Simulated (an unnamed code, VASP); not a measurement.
**BeSe in two plane-wave programs**

One calculation is typed for both programs; each brings its own data sets. How far apart do they land? The cell is taken from a series of runs on this material, whose earlier steps may have relaxed, scaled, displaced or heated it; both programs get it as it stands.

Program: the unnamed code. Level of theory: plane waves, with VASP 6.6.1 beside it; PBE. Results are calculated unless marked as measured.

### Step 1. Set-up

Symmetry: F-43m, No. 216, cubic system. The conventional cell has a = 5.263 Å, b = 5.263 Å, c = 5.263 Å, α = 90.00°, β = 90.00°, γ = 90.00°. Nearest to Be lie 4 Se at 2.28 Å. Nearest to Se lie 4 Be at 2.28 Å. Farther neighbours and most contacts between anions are not listed.

### Step 2. VASP: single point, PBE

A single point takes one fixed geometry, so differences don't come from the geometry; what else differs is listed under the comparison.

Lines of VASP's logs that name or quote its potential files are left out.

Contents of INCAR:

```
PREC = Accurate ; ENCUT = 520
EDIFF = 1E-7 ; ISMEAR = 0
SIGMA = 0.01 ; LREAL = False
LASPH = True ; NELM = 100
ALGO = Normal ; ISIF = 2
LWAVE = False ; LCHARG = False
GGA = PE ; NBANDS = 11
```

Contents of POSCAR:

```
BeSe
1.0
    0.0000000000      2.6312820446      2.6312820446
    2.6312820446      0.0000000000      2.6312820446
    2.6312820446      2.6312820446      0.0000000000
Be Se
1 1
Direct
    0.0000000000      0.0000000000      0.0000000000
    0.2500000000      0.2500000000      0.2500000000
```

Contents of KPOINTS:

```
regular mesh
0
Gamma
  8 8 8
```

Potentials, in the order of the species: Be and Se (PBE family, release 64).

On the command line:

```sh
$ mpirun -np 1 vasp_std > vasp.out
```

Numbers of over 12 decimals in the logs are rounded to 6 here.

Output:

```text
[banner, memory and clock lines left out]
POSCAR found type information on POSCAR BeSe
 POSCAR found :  2 types and       2 ions
 LDA part: xc-table for (Slater+PW92), standard interpolation
 POSCAR, INCAR and KPOINTS ok, starting setup
 FFT: planning ... GRIDC
 FFT: planning ... GRID_SOFT
 FFT: planning ... GRID
 WAVECAR not read
 entering main loop
N       E                     dE             d eps       ncg     rms          rms(c)
DAV:   1     0.215124570129E+02    0.21512E+02   -0.36586E+03   638   0.608E+02
DAV:   2    -0.757690334946E+01   -0.29089E+02   -0.28094E+02   817   0.108E+02
DAV:   3    -0.892386721422E+01   -0.13470E+01   -0.13451E+01   822   0.235E+01
DAV:   4    -0.893003983542E+01   -0.61726E-02   -0.61720E-02   706   0.182E+00
DAV:   5    -0.893006192265E+01   -0.22087E-04   -0.22087E-04   801   0.115E-01    0.310E+00
DAV:   6    -0.886403157784E+01    0.66030E-01   -0.42762E-02   718   0.101E+00    0.194E+00
DAV:   7    -0.884093085728E+01    0.23101E-01   -0.71009E-02   752   0.137E+00    0.249E-01
DAV:   8    -0.884194103627E+01   -0.10102E-02   -0.20331E-03   724   0.236E-01    0.814E-02
DAV:   9    -0.884224057484E+01   -0.29954E-03   -0.41183E-04   757   0.123E-01    0.369E-02
DAV:  10    -0.884224220277E+01   -0.16279E-05   -0.20211E-05   772   0.214E-02    0.135E-02
DAV:  11    -0.884225113720E+01   -0.89344E-05   -0.13024E-05   728   0.206E-02    0.162E-03
DAV:  12    -0.884225119742E+01   -0.60215E-07   -0.51790E-07   854   0.366E-03
   1 F= -.88422512E+01 E0= -.88422512E+01  d E =-.205702E-58
```

OUTCAR, selected parts (step 2):

```text
 ion  position               nearest neighbor table
   1  0.000  0.000  0.000-   2 2.28   2 2.28   2 2.28   2 2.28
   2  0.250  0.250  0.250-   1 2.28   1 2.28   1 2.28   1 2.28

----------------------------------------------------------------------------------------

  volume of cell :      36.4361

  direct lattice vectors                    reciprocal lattice vectors
     0.000000000  2.631282045  2.631282045    -0.190021439  0.190021439  0.190021439
     2.631282045  0.000000000  2.631282045     0.190021439 -0.190021439  0.190021439
     2.631282045  2.631282045  0.000000000     0.190021439  0.190021439 -0.190021439

 Following reciprocal coordinates:
            Coordinates               Weight
  0.000000  0.000000  0.000000      1.000000
  0.125000  0.000000  0.000000      8.000000
  0.250000  0.000000  0.000000      8.000000
  0.375000  0.000000  0.000000      8.000000
  0.500000  0.000000  0.000000      4.000000
  0.125000  0.125000  0.000000      6.000000
  0.250000  0.125000  0.000000     24.000000
  0.375000  0.125000  0.000000     24.000000
  0.500000  0.125000  0.000000     24.000000
 -0.375000  0.125000  0.000000     24.000000
 -0.250000  0.125000  0.000000     24.000000
 -0.125000  0.125000  0.000000     12.000000
  0.250000  0.250000  0.000000      6.000000
  0.375000  0.250000  0.000000     24.000000
  0.500000  0.250000  0.000000     24.000000
 -0.375000  0.250000  0.000000     24.000000
 -0.250000  0.250000  0.000000     12.000000
  0.375000  0.375000  0.000000      6.000000
  0.500000  0.375000  0.000000     24.000000
 -0.375000  0.375000  0.000000     12.000000
  0.500000  0.500000  0.000000      3.000000
  0.375000  0.250000  0.125000     24.000000
  0.500000  0.250000  0.125000     48.000000
 -0.375000  0.250000  0.125000     24.000000
 [... further k-points ...]
   k-points           NKPTS =     29   k-points in BZ     NKDIM =     29   number of bands    NBANDS=     11
   number of dos      NEDOS =    301   number of ions     NIONS =      2
   total plane-waves  NPLWV =  21952
[...]
k-point     8 :       0.3750    0.1250    0.0000
  band No.  band energies     occupation
      1      -9.7333      2.00000
      2      -1.4537      2.00000
      3       1.4505      2.00000
      4       1.4843      2.00000
      5       7.3382      0.00000
      6       8.6221      0.00000
      7       9.5681      0.00000
      8      10.6452      0.00000
      9      14.2020      0.00000
     10      15.3971      0.00000
     11      15.9537      0.00000

 k-point     9 :       0.5000    0.1250    0.0000
  band No.  band energies     occupation
      1      -9.4159      2.00000
      2      -2.3314      2.00000
      3       1.0672      2.00000
      4       1.4756      2.00000
      5       7.3666      0.00000
      6       8.6417      0.00000
      7       9.3512      0.00000
      8      12.1626      0.00000
      9      14.5559      0.00000
     10      16.6502      0.00000
     11      16.7112      0.00000

 k-point    10 :      -0.3750    0.1250    0.0000
  band No.  band energies     occupation
      1      -9.4904      2.00000
      2      -2.1392      2.00000
      3       0.9133      2.00000
      4       1.7203      2.00000
      5       7.4837      0.00000
      6       8.7705      0.00000
      7       9.0979      0.00000
      8      12.2445      0.00000
      9      14.4833      0.00000
     10      14.6742      0.00000
     11      16.9081      0.00000

 [... further k-points ...]

------------------------ aborting loop because EDIFF is reached ----------------------------------------

  FORCE on cell =-STRESS in cart. coord.  units (eV):
  Direction    XX          YY          ZZ          XY          YZ          ZX
  --------------------------------------------------------------------------------------
  augment    -4.35934    -4.35934    -4.35934    -0.00001    -0.00001    -0.00001
  -------------------------------------------------------------------------------------
  Total       -0.7224191     -0.7224191     -0.7224191      0.0000000      0.0000000      0.0000000
  in kB      -31.7663722    -31.7663722    -31.7663722      0.0000000      0.0000000      0.0000000
  external PRESSURE =     -31.7663722 kB  Pullay stress =       0.0000000 kB

 VOLUME and BASIS-vectors are now :
 -----------------------------------------------------------------------------
  energy-cutoff  :      520.00
  volume of cell :       36.44
      direct lattice vectors                 reciprocal lattice vectors
     0.000000000  2.631282045  2.631282045    -0.190021439  0.190021439  0.190021439
     2.631282045  0.000000000  2.631282045     0.190021439 -0.190021439  0.190021439
     2.631282045  2.631282045  0.000000000     0.190021439  0.190021439 -0.190021439

 POSITION                                       TOTAL-FORCE (eV/Angst)
 -----------------------------------------------------------------------------------
      0.00000      0.00000      0.00000        -0.000000     -0.000000     -0.000000
      1.31564      1.31564      1.31564         0.000000      0.000000      0.000000
 -----------------------------------------------------------------------------------
    total drift:                                0.000000      0.000000      0.000000

  FREE ENERGIE OF THE ION-ELECTRON SYSTEM (eV)
  ---------------------------------------------------
  free  energy   TOTEN  =        -8.8422511974 eV

  energy  without entropy=       -8.8422511974  energy(sigma->0) =       -8.84225120

[... 14 further parts left out ...]
```

The run ends at a pressure of -3.18 GPa.

### Step 3. The unnamed code: single point, PBE

The unnamed code runs on its default PAW (the set named soft_2) files.

The same cell, functional and mesh now go to the unnamed code, which takes its cutoff from its data sets.

Contents of input.yaml:

```yaml
crystal:
  lattice:
    - [0.0, 2.6312820446, 2.6312820446]
    - [2.6312820446, 0.0, 2.6312820446]
    - [2.6312820446, 2.6312820446, 0.0]
  atoms:
    - { symbol: Be, position: [0.0, 0.0, 0.0] }
    - { symbol: Se, position: [0.25, 0.25, 0.25] }
kpoints:
  mp_grid: { grid: [8, 8, 8] }
hamiltonian:
  xc: pbe
scf:
  occupations: { method: fixed }
output:
  forces: true
  stress: true
  eigenvalues: true
```

On the command line:

```sh
$ dft run input.yaml --threads 2 --pin off --max-ram 5120MiB --backend cpu --events-out ev --progress --plain --runs-dir out
```

Output:

```text
Engine: dft, aarch64-unknown-linux-gnu
Pseudopotentials: kind: paw
Pseudopotential: Be, paw, valence charge 2, recommended cutoff 420 eV (normal), Be.paw
Pseudopotential: Se, paw, valence charge 16, recommended cutoff 420 eV (normal), Se.paw
Functional definition: PBE
  parameter kappa = 0.804
  parameter beta = 0.066725
  exchange = pbe_x(kappa = kappa, mu = beta*pi^2/3)
  correlation = pbe_c(beta = beta)
Crystal: 2 atoms, lattice volume = 36.436 Å³
Basis set: ecut = 420 eV, 725 PW (Γ), exchange–correlation on 50×50×50 points (8 copies of the dense FFT grid, shifted against one another)
Bands: 13, of which v1, the nominal top of the filled ones, is band 9 counted from 1 (8 counted from 0)
Symmetry: 24 space group operations
Space group: F-43m (ITA 216), of the structure as read, at distance tolerance 3.3e-5 Å
k-points: 29 of 512 (time reversal used)
Non-local potential: Be, projectors of the file, l = 0: 2, l = 1: 2, l = 2: 1
Non-local potential: Se, projectors of the file, l = 0: 2, l = 1: 2, l = 2: 3, l = 3: 1
PAW form: soft (Blöchl's): semilocal exchange-correlation on the pseudo side does not see the compensation charge
PAW one-centre angular grid: Be, 110 points (default); XC on 64 Gauss nodes
PAW one-centre angular grid: Se, 590 points (default); XC on 64 Gauss nodes
Initial density: superposition of atomic densities (neutral atoms: chi_scale 0, normalization atom), corrected by the library's trained network
Initial wavefunctions: pseudopotential atomic-orbital guess
Functional: x = pbe(κ = 0.804, μ = 0.219515), c = pbe(β = 0.066725)
SCF iter   1: F=—  HF=-5563.418496 eV  |F-HF|=—  |Δ(HF+E_count)|=         —  Δρ=4.06e-4  dr2=2.28e-5  ethr=1.77e-3  ⟨swp⟩=5.0  Hψ=1994  notcnv=0  defer=48
preconditioner: auto → none  [insulator: Δε(μ)=2.767 eV  Ē_g=11.722 eV  n_scr=14 (ndim 8)  ℏωp=17.4 eV  f_vac=0.013  ε∞_Penn≈3.2]
SCF iter   2: F=—  HF=-5563.418540 eV  |F-HF|=—  |Δ(HF+E_count)|=   4.44e-5  Δρ=2.94e-4  dr2=3.06e-5  ethr=1.27e-7  ⟨swp⟩=2.1  Hψ=916  notcnv=0  defer=52
SCF iter   3: F=—  HF=-5563.418553 eV  |F-HF|=—  |Δ(HF+E_count)|=   1.27e-5  Δρ=1.18e-4  dr2=1.58e-6  ethr=1.27e-7  ⟨swp⟩=3.0  Hψ=638  notcnv=0  defer=55
SCF iter   4: F=—  HF=-5563.418563 eV  |F-HF|=—  |Δ(HF+E_count)|=   9.97e-6  Δρ=5.66e-5  dr2=6.97e-7  ethr=8.78e-9  ⟨swp⟩=2.9  Hψ=623  notcnv=0  defer=55
SCF iter   5: F=—  HF=-5563.418565 eV  |F-HF|=—  |Δ(HF+E_count)|=   2.13e-6  Δρ=3.24e-5  dr2=5.36e-7  ethr=3.87e-9  ⟨swp⟩=2.0  Hψ=484  notcnv=0  defer=56
SCF iter   6: F=-5563.418565 eV  HF=-5563.418565 eV  |F-HF|=3.90e-8  |Δ(HF+E_count)|=   6.97e-8  Δρ=7.86e-6  dr2=3.44e-8  ethr=5.56e-10  ⟨swp⟩=5.1  Hψ=2054  notcnv=0
SCF 1 converged in 6 iterations: F = -5563.418565 eV  dr2 = 3.44e-8
  greatest PAW one-centre occupation: 1.000 electrons in one spin orbital (limit 2), on the Se atom at site 1 (counted from 0), in its partial waves of l = 2
SCF converged after 6 iterations
Free energy (F): -5563.418565 eV
Harris-Foulkes:  -5563.418565 eV  (|F-HF|=3.90e-8)
Internal energy: -5563.418565 eV  (E = F + TS)
E sigma→0 (E₀):  -5563.418565 eV
Fermi energy:    6.112016 eV
--- Per-component energies (eV) ---
  E_band       = -396.075375
  E_kinetic    = 137.386823
  E_local      = -2586.421598  (includes V_loc(G=0)·N_el)
  E_nonlocal   = -591.842029
  E_hartree    = 1272.464175
  E_xc         = -123.365230
  E_vxc        = -118.243520  (∫ρ·V_xc dr)
  E_paw        = -1970.535213  (= ΣΔE_a)
  E_vpaw       = 218.126368  (= ΣTr[D̂ρ^β])
  E_aug_tail   = -0.000604  (compensation charges beyond the density's cutoff)
  E_ewald      = -1701.104888
  E_smearing   = -0.000000  (= −TS)
  E_closure    = 0.000000  (closes the sum)
  Σ components = -5563.418565   (vs F -5563.418565, Δ=0.00e0)
--- Forces (eV/Å), atoms counted from 1 ---
  atom   1  Be     0.00000000    -0.00000000     0.00000000
  atom   2  Se    -0.00000000     0.00000000     0.00000000
  max |Σ_I F_I| component: 3.15e-16 eV/Å
--- Stress (GPa, compression-positive) ---
       -3.327351      -0.000000      -0.000000
        0.000000      -3.327351       0.000000
       -0.000000       0.000000      -3.327351
  P = ⅓ Tr σ = -3.3274 GPa (-33.274 kbar)
--- Band table (eV; the first three rows and the last of 29) ---
  k-point 0: bands = [... 5 lower, -7.2662, 6.1120, 6.1120, 6.1120, 9.9877, 11.1347, 11.1347, 11.1347]
  k-point 1: bands = [... 5 lower, -7.1286, 4.8796, 5.9242, 5.9242, 10.4053, 11.4531, 11.4531, 11.9694]
  k-point 2: bands = [... 5 lower, -6.7577, 2.9386, 5.5490, 5.5490, 10.3756, 11.9694, 11.9694, 14.0036]
  k-point 28: bands = [... 5 lower, -5.6629, 1.9757, 2.6555, 3.1330, 12.1926, 13.0073, 13.4882, 13.7455]
```

It took 1.1 s on 2 threads of Arm Neoverse V2, shared host.

The column dr2 measures how far the density is from self-consistency, as an energy; F and HF (Harris–Foulkes) agree once it is small.

The run ends at a pressure of -3.33 GPa.

### Step 4. Side by side

Known differences besides the potentials themselves: fixed occupations in the unnamed code, narrow Gaussian smearing in VASP; the data sets hold 18 valence electrons in the unnamed code (on its default PAW (the set named soft_2) files) and 8 in VASP; the cutoff is 420 eV in the unnamed code and 520 eV in VASP. Total energies have different zeros and are not compared.

Compared:

```csv
quantity,unnamed code,VASP,difference
pressure (GPa),-3.33,-3.18,-0.15
gap on the k mesh (eV),2.770,2.760,+0.010
```

A gap on the mesh is an upper bound, since the band edges may lie between its points.

### Step 5. Results

```yaml
difference_in_gap_on_the_k_mesh_single_point_pbe: 0.0096 eV
```

In words: The difference in gap on the k mesh is 0.0096 eV (single point, PBE), within the 0.08 eV picked in this series as the mark of a large difference. The data sets hold unlike numbers of valence electrons (18 in the unnamed code and 8 in VASP), so part of the differences may come from the potentials. Such differences can come from data sets, numerical settings and the points named under the comparisons, not from the functional's error against experiment.

[Lines on the potential files, build, host, timing and source positions are cut from VASP's logs without a mark.]

[Logs are printed without paths, hosts, clocks, repeated set-up lines and the standing remarks that a program may print on its own settings, such as how far it seeks lower states.]

[Hosts, paths, dates, database ids (printed as entryN), source tags and the programs' standing remarks are cut or masked in the printed files.]

[VASP runs that did not converge can be left out without a line of their own.]
